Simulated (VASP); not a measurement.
## VASP 6.6.1 run: RbMgF3

INCAR

```
LASPH = .TRUE.
EDIFF = 1E-7
NSW = 0
IBRION = -1
ENCUT = 520
GGA = XX
SIGMA = 0.02
ISMEAR = -1
LCHARG = .FALSE.
ISIF = 2
NBANDS = 24
LWAVE = .FALSE.
PREC = Accurate
NELM = 93
LREAL = .FALSE.
```

KPOINTS

```
KPOINTS created by Atomic Simulation Environment
0
Gamma
6 6 6
0 0 0
```

POSCAR

```
Rb Mg F
 1.0000000000000000
     4.0593820841154784    0.0000000000000000    0.0000000000000000
    -0.0000000000000000    4.0593820841154784   -0.0000000000000000
     0.0000000000000000   -0.0000000000000000    4.0593820841154784
 Rb  Mg  F
   1   1   3
Cartesian
 -0.0000000000000000  0.0000000000000000  0.0000000000000000
  2.0296910420577392  2.0296910420577392  2.0296910420577392
 -0.0000000000000000  2.0296910420577392  2.0296910420577392
  2.0296910420577392 -0.0000000000000000  2.0296910420577392
  2.0296910420577392  2.0296910420577392  0.0000000000000000
```

The recommended PBE PAW datasets give the neutral cell 32 valence electrons.

Command

```
mpirun -np 1 vasp_std
```

Standard output (part)

```
POSCAR found type information on POSCAR RbMgF
 POSCAR found :  3 types and       5 ions
|     EEEEEEE  RRRRRR   RRRRRR   OOOOOOO  RRRRRR      ###     ###     ###     |
|     E        R     R  R     R  O     O  R     R     ###     ###     ###     |
|     E        R     R  R     R  O     O  R     R     ###     ###     ###     |
|     EEEEE    RRRRRR   RRRRRR   O     O  RRRRRR       #       #       #      |
|     E        R    R   R    R   O     O  R    R      ###     ###     ###     |
|     EEEEEEE  R     R  R     R  OOOOOOO  R     R     ###     ###     ###     |
|     Error: One of the selected functionals does not exist.                  |
|       ---->  I REFUSE TO CONTINUE WITH THIS SICK JOB ... BYE!!! <----       |
```

VASP stopped before the first electronic step.

The fault: unknown functional word.

The run took about 0.8 s on one core of a shared host (Intel Xeon Platinum 8488C).
